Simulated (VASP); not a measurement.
# RbBr (P4/mmm) in VASP: single point with LDA

Aim: the single point of RbBr with LDA.

All numbers are computed with VASP 6.6.1; they aren't measurements. Logs are shortened: lines on timing, memory, paths and dates and some standing lists are left out, and cuts for length are marked.

### 1 The cell of the first run

The structure is tetragonal, space group P4/mmm (No. 123). The conventional cell has a = 3.966 Å, b = 3.966 Å, c = 3.947 Å, α = 90.00°, β = 90.00°, γ = 90.00°. Within 4.5 Å of Rb (site symmetry 4/mmm) lie 8 Br at 3.43 Å and 6 Rb at 3.95 to 3.97 Å. Within 4.5 Å of Br (site symmetry 4/mmm) lie 8 Rb at 3.43 Å and 6 Br at 3.95 to 3.97 Å.

### 2 Single point, LDA (strain zz of -0.005)

Contents of INCAR:

```
SYSTEM = RbBr
  ALGO = Normal
  EDIFF = 1E-6
  ENCUT = 520
  GGA = CA
  ISIF = 2
  ISMEAR = 0
  LASPH = .True.
  LCHARG = .False.
  LREAL = .False.
  LWAVE = .False.
  NBANDS = 15
  NELM = 80
  PREC = Accurate
  SIGMA = 0.01
```

Contents of KPOINTS:

```
k-points
0
Gamma
  4 4 4
  0 0 0
```

Contents of POSCAR:

```
RbBr
1.0
    3.9664792310      0.0000000000      0.0000000000
    0.0000000000      3.9664792310      0.0000000000
    0.0000000000      0.0000000000      3.9466468348
Rb Br
1 1
Direct
    0.0000000000      0.0000000000      0.0000000000
    0.5000000000      0.5000000000      0.5000000000
```

Potentials or basis: VASP PAW LDA potentials, release 64 (Rb_sv, Br).

Run with:

```console
> cat potpaw_LDA.64/Rb_sv/POTCAR potpaw_LDA.64/Br/POTCAR > POTCAR
> mpirun -np 1 vasp_std > vasp.out
```

OUTCAR:

```text
SYSTEM = RbBr
   EDIFF = 1E-6
   ENCUT = 520
   GGA = CA
   ISIF = 2
   ISMEAR = 0
   LASPH = .True.
   LREAL = .False.
   NELM = 80
   PREC = Accurate

 ion  position               nearest neighbor table
   1  0.000  0.000  0.000-   2 3.43   2 3.43   2 3.43   2 3.43   2 3.43   2 3.43   2 3.43   2 3.43

   2  0.500  0.500  0.500-   1 3.43   1 3.43   1 3.43   1 3.43   1 3.43   1 3.43   1 3.43   1 3.43

  LATTYP: Found a simple tetragonal cell.
 ALAT       =     3.9664792310
 C/A-ratio  =     0.9950000000

  Lattice vectors:

 A1 = (   3.9664792310,   0.0000000000,   0.0000000000)
 A2 = (   0.0000000000,   3.9664792310,   0.0000000000)
 A3 = (   0.0000000000,   0.0000000000,   3.9466468348)

Analysis of symmetry for initial positions (statically):
=====================================================================
 Subroutine PRICEL returns:
 Original cell was already a primitive cell.

 Routine SETGRP: Setting up the symmetry group for a
 simple tetragonal supercell.

 Subroutine GETGRP returns: Found 16 space group operations
 (whereof 16 operations were pure point group operations)
 out of a pool of 16 trial point group operations.

The static configuration has the point symmetry D_4h.

Analysis of symmetry for dynamics (positions and initial velocities):
=====================================================================
 Subroutine PRICEL returns:
 Original cell was already a primitive cell.

 Routine SETGRP: Setting up the symmetry group for a
 simple tetragonal supercell.

 Subroutine GETGRP returns: Found 16 space group operations
 (whereof 16 operations were pure point group operations)
 out of a pool of 16 trial point group operations.

The dynamic configuration has the point symmetry D_4h.

 Subroutine INISYM returns: Found 16 space group operations
 (whereof 16 operations are pure point group operations),
 and found     1 'primitive' translations

----------------------------------------------------------------------------------------

                                     Primitive cell

  volume of cell :      62.0924

  direct lattice vectors                    reciprocal lattice vectors
     3.966479231  0.000000000  0.000000000     0.252112753  0.000000000  0.000000000
     0.000000000  3.966479231  0.000000000     0.000000000  0.252112753  0.000000000
     0.000000000  0.000000000  3.946646835     0.000000000  0.000000000  0.253379652

  length of vectors
     3.966479231  3.966479231  3.946646835     0.252112753  0.252112753  0.253379652

  position of ions in fractional coordinates (direct lattice)
     0.000000000  0.000000000  0.000000000
     0.500000000  0.500000000  0.500000000

  ion indices of the primitive-cell ions
   primitive index   ion index
                 1           1
                 2           2

----------------------------------------------------------------------------------------

 KPOINTS: k-points

Automatic generation of k-mesh.
 Grid dimensions read from file:
 generate k-points for:    4    4    4

 Generating k-lattice:

  Cartesian coordinates                     Fractional coordinates (reciprocal lattice)
     0.063028188  0.000000000  0.000000000     0.250000000  0.000000000  0.000000000
     0.000000000  0.063028188  0.000000000     0.000000000  0.250000000  0.000000000
     0.000000000  0.000000000  0.063344913     0.000000000  0.000000000  0.250000000

  Length of vectors
     0.063028188  0.063028188  0.063344913

  Shift w.r.t. Gamma in fractional coordinates (k-lattice)
     0.000000000  0.000000000  0.000000000

 Subroutine IBZKPT returns following result:
 ===========================================

 Found     18 irreducible k-points:

 Following reciprocal coordinates:
            Coordinates               Weight
  0.000000  0.000000  0.000000      1.000000
  0.250000  0.000000  0.000000      4.000000
  0.500000  0.000000  0.000000      2.000000
  0.250000  0.250000  0.000000      4.000000
  0.500000  0.250000  0.000000      4.000000
  0.500000  0.500000  0.000000      1.000000
[... 10 lines left out ...]
  0.500000  0.250000  0.500000      4.000000
  0.500000  0.500000  0.500000      1.000000
   k-points           NKPTS =     18   k-points in BZ     NKDIM =     18   number of bands    NBANDS=     15
   number of dos      NEDOS =    301   number of ions     NIONS =      2
   total plane-waves  NPLWV =  27000
   dimension x,y,z NGX =    30 NGY =   30 NGZ =   30
   dimension x,y,z NGXF=    60 NGYF=   60 NGZF=   60
   ions per type =               1   1
   NGX,Y,Z   is equivalent  to a cutoff of  12.57, 12.57, 12.64 a.u.
   NGXF,Y,Z  is equivalent  to a cutoff of  25.15, 25.15, 25.27 a.u.
 SYSTEM =  RbBr
   PREC   = accura    normal or accurate (medium, high low for compatibility)
   ISTART =      0    job   : 0-new  1-cont  2-samecut
   ICHARG =      2    charge: 1-file 2-atom 10-const
   ISPIN  =      1    spin polarized calculation?
   LNONCOLLINEAR =      F non collinear calculations
   LSORBIT =      F    spin-orbit coupling
   LASPH  =      T    aspherical Exc in radial PAW
   ENCUT  =  520.0 eV  38.22 Ry    6.18 a.u.   7.38  7.38  7.34*2*pi/ulx,y,z
   NELM   =     80;   NELMIN=  2; NELMDL= -5     # of ELM steps
   EDIFF  = 0.1E-05   stopping-criterion for ELM
   LREAL  =      F    real-space projection
   EDIFFG = 0.1E-04   stopping-criterion for IOM
   NSW    =      0    number of steps for IOM
   IBRION =     -1    ionic relax: 0-MD 1-quasi-New 2-CG
   NFREE  =      0    steps in history (QN), initial steepest desc. (CG)
   ISIF   =      2    stress and relaxation
   ISYM   =      2    0-nonsym 1-usesym 2-fastsym
   POTIM  = 0.5000    time-step for ionic-motion
   TEBEG  =    0.0;   TEEND  =   0.0 temperature during run
   PSTRESS=    0.0 pullay stress
   NELECT =      16.0000    total number of electrons
   NUPDOWN=      -1.0000    fix difference up-down
   EMIN   =  10.00;   EMAX   =-10.00  energy-range for DOS
   EFERMI =   0.00;   METHOD = LEGACY
   ISMEAR =     0;   SIGMA  =   0.01  broadening in eV -4-tet -1-fermi 0-gaus
   EFERMI_NEDOS =   21; number of points for ismear=-14 and -15
   IALGO  =     38    algorithm
   IMIX   =      4    mixing-type and parameters
     AMIX     =   0.40;   BMIX     =  1.00
     AMIX_MAG =   1.60;   BMIX_MAG =  1.00
  volume/ion in A,a.u.               =      31.05       209.51
  Fermi-wavevector in a.u.,A,eV,Ry     =   1.041762  1.968645 14.765975  1.085269
  Thomas-Fermi vector in A             =   2.176397
   LORBIT       =      0    0 simple, 1 ext, 2 COOP (PROOUT), +10 PAW based schemes
   GGA     = CA    functional components
   LHFCALC =     F    Hartree Fock is set to
   AEXX    =    0.0000 exact exchange contribution
   IVDW    =     0    specifies the selected vdW correction
   LEPSILON=     F    determine dielectric tensor
   LRPA    =     F    only Hartree local field effects (RPA)
 non-spin polarized calculation
 Gauss-broadening in eV      SIGMA  =   0.01
  energy-cutoff  :      520.00
  volume of cell :       62.09
 maximum number of plane-waves:      1727
 NGX is ok and might be reduce to    30
   NGX = 15   NGY = 15   NGZ = 15

 number of electron      16.0000000 magnetization

 Free energy of the ion-electron system (eV)
  ---------------------------------------------------
  ext. energy  EPLUGINS =         0.00000000
  ---------------------------------------------------
  free energy    TOTEN  =        -6.71455438 eV

  energy without entropy =       -6.71455438  energy(sigma->0) =       -6.71455438

 E-fermi :  -0.0433     XC(G=0):  -8.9277

 val. band max:       -0.1735880365   @ k =   0.5000   0.5000   0.0000
 cond. band min:       3.9559912789   @ k =   0.0000   0.0000   0.0000
 fundamental gap:      4.1295793154
 Fermi energy:        -0.0432683271

 k-point     1 :       0.0000    0.0000    0.0000
  band No.  band energies     occupation
      1     -25.0077      2.00000
      2     -13.0661      2.00000
      3      -9.0316      2.00000
      4      -9.0316      2.00000
      5      -9.0235      2.00000
      6      -0.3559      2.00000
      7      -0.3559      2.00000
      8      -0.3271      2.00000
      9       3.9560      0.00000
     10       4.9164      0.00000
     11       4.9386      0.00000
     12       9.9041      0.00000
     13       9.9549      0.00000
     14       9.9549      0.00000
     15      12.8019      0.00000

 k-point     2 :       0.2500    0.0000    0.0000
  band No.  band energies     occupation
      1     -24.9893      2.00000
      2     -13.0777      2.00000
      3      -9.1178      2.00000
      4      -8.9914      2.00000
      5      -8.9841      2.00000
      6      -1.5189      2.00000
      7      -0.4348      2.00000
      8      -0.4021      2.00000
      9       5.3978      0.00000
     10       5.4494      0.00000
     11       6.4636      0.00000
     12       9.7089      0.00000
     13       9.7453      0.00000
     14      10.2819      0.00000
     15      10.3350      0.00000

 k-point     3 :       0.5000    0.0000    0.0000
  band No.  band energies     occupation
      1     -24.9707      2.00000
      2     -13.0953      2.00000
      3      -9.1785      2.00000
      4      -8.9505      2.00000
      5      -8.9438      2.00000
      6      -2.3437      2.00000
      7      -0.5182      2.00000
      8      -0.4816      2.00000
      9       6.3939      0.00000
     10       7.2077      0.00000
     11       7.8450      0.00000
     12       8.2993      0.00000
     13       9.9694      0.00000
     14       9.9767      0.00000
     15      10.8983      0.00000
[... 235 lines left out ...]
 k-point    17 :       0.5000    0.2500    0.5000
  band No.  band energies     occupation
      1     -24.9206      2.00000
      2     -12.7248      2.00000
      3      -9.4492      2.00000
      4      -9.4343      2.00000
      5      -9.1343      2.00000
      6      -1.6705      2.00000
      7      -1.6575      2.00000
      8      -1.1820      2.00000
      9       6.1598      0.00000
     10       7.7154      0.00000
     11       7.7848      0.00000
     12       7.7860      0.00000
     13      10.5557      0.00000
     14      10.5830      0.00000
     15      12.3757      0.00000

 k-point    18 :       0.5000    0.5000    0.5000
  band No.  band energies     occupation
      1     -24.9052      2.00000
      2     -12.6452      2.00000
      3      -9.3724      2.00000
      4      -9.3575      2.00000
      5      -9.3575      2.00000
      6      -1.9253      2.00000
      7      -1.9149      2.00000
      8      -1.9149      2.00000
      9       8.2016      0.00000
     10       8.2016      0.00000
     11       8.2315      0.00000
     12       9.5969      0.00000
     13       9.5969      0.00000
     14       9.6490      0.00000
     15      12.6014      0.00000

------------------------ aborting loop because EDIFF is reached ----------------------------------------

  FORCE on cell =-STRESS in cart. coord.  units (eV):
  Direction    XX          YY          ZZ          XY          YZ          ZX
  --------------------------------------------------------------------------------------
  -------------------------------------------------------------------------------------
  Total        0.0730612      0.0730612      0.1385762      0.0000000      0.0000000     -0.0000000
  in kB        1.8852049      1.8852049      3.5756966      0.0000000      0.0000000     -0.0000000
  external PRESSURE =       2.4487022 kB  Pullay stress =       0.0000000 kB

 VOLUME and BASIS-vectors are now :
 -----------------------------------------------------------------------------
  energy-cutoff  :      520.00
  volume of cell :       62.09
      direct lattice vectors                 reciprocal lattice vectors
     3.966479231  0.000000000  0.000000000     0.252112753  0.000000000  0.000000000
     0.000000000  3.966479231  0.000000000     0.000000000  0.252112753  0.000000000
     0.000000000  0.000000000  3.946646835     0.000000000  0.000000000  0.253379652

 POSITION                                       TOTAL-FORCE (eV/Angst)
 -----------------------------------------------------------------------------------
      0.00000      0.00000      0.00000         0.000000      0.000000      0.000000
      1.98324      1.98324      1.97332         0.000000      0.000000      0.000000
 -----------------------------------------------------------------------------------
    total drift:                                0.000000      0.000000     -0.000000

  FREE ENERGIE OF THE ION-ELECTRON SYSTEM (eV)
  ---------------------------------------------------
  free  energy   TOTEN  =        -6.7145543769 eV

  energy  without entropy=       -6.7145543769  energy(sigma->0) =       -6.71455438
```

Wall time 18 s (1 thread of Intel Xeon Platinum 8488C (Sapphire Rapids), shared host); peak memory 0.15 GiB.

What came out:

```yaml
Free_energy: -6.7146 eV
Pressure: 0.2 GPa
Band_gap_on_the_k_mesh: 4.13 eV, indirect (least direct gap 4.28 eV)
```

Stress tensor (GPa, compression positive):
```
0.19 0.00 0.00
0.00 0.19 0.00
0.00 0.00 0.36
```

Caveat: the cell differs from its parent crystal (strain zz of -0.005).
